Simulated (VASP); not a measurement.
A run of VASP 6.6.1 is set up as follows.

INCAR

```
ALGO     = Normal         # electronic algorithm
EDIFF    = 1E-7           # SCF threshold, eV
EDIFFG   = -0.005         # ionic threshold
ENCUT    = 600            # plane-wave cutoff, eV
GGA      = PE             # functional
IBRION   = 2              # ionic algorithm
ISIF     = 3              # what is computed and relaxed
ISMEAR   = 1              # smearing method
IVDW     = 12             # dispersion correction
LASPH    = True           # aspherical terms in the spheres
LCHARG   = False          # write CHGCAR
LREAL    = False          # projectors in reciprocal space
LWAVE    = False          # write WAVECAR
NELM     = 80             # most SCF steps
NSW      = 90             # ionic steps
PREC     = Accurate       # precision mode
SIGMA    = 0.1            # smearing width, eV
```

File KPOINTS:

```
k-points
0
Gamma
  15 15 11
```

File POSCAR:

```
NbB2                                    
1.0
    3.0802486571      0.0000000000      0.0000000000
   -1.5401243285      2.6675735870     -0.0000000000
    0.0000000000     -0.0000000000      3.2934118114
  Nb              B             
     1     2
Direct
     0.0000000000000000    0.0000000000000000    1.0000000000000000
     0.3333333332999970    0.6666666667000030    0.5000000000000000
     0.6666666667000030    0.3333333332999970    0.5000000000000000
```

Potentials or basis: VASP PAW PBE potentials, release 64 (Nb_sv, B).

Launch:

```sh
$ cat potpaw_PBE.64/Nb_sv/POTCAR potpaw_PBE.64/B/POTCAR > POTCAR
$ mpirun -np 1 vasp_std > vasp.out
```

Q: Estimate the relaxed volume.

A: 9.02 Å³/atom.

Q: Estimate the dispersion energy per atom.

A: -0.460 eV.

Q: Estimate the relaxed cell.

A: a = 3.081 Å, b = 3.081 Å, c = 3.292 Å, α = 90.00°, β = 90.00°, γ = 120.00°.

Final structure:
```xyz
3
Lattice="3.0807 0.0000 0.0000 -1.5403 2.6679 0.0000 0.0000 0.0000 3.2920" Properties=species:S:1:pos:R:3 pbc="T T T"
Nb    3.0807    0.0000    3.2920
B     0.0000    1.7786    1.6460
B     1.5403    0.8893    1.6460
```

Run time: the PBE+D3(BJ) cell relaxation behind this (3 atoms in its input) needed 56 s (wall time) on one MPI rank of Intel Xeon Platinum 8488C (Sapphire Rapids). The host was shared, so the time is rough.
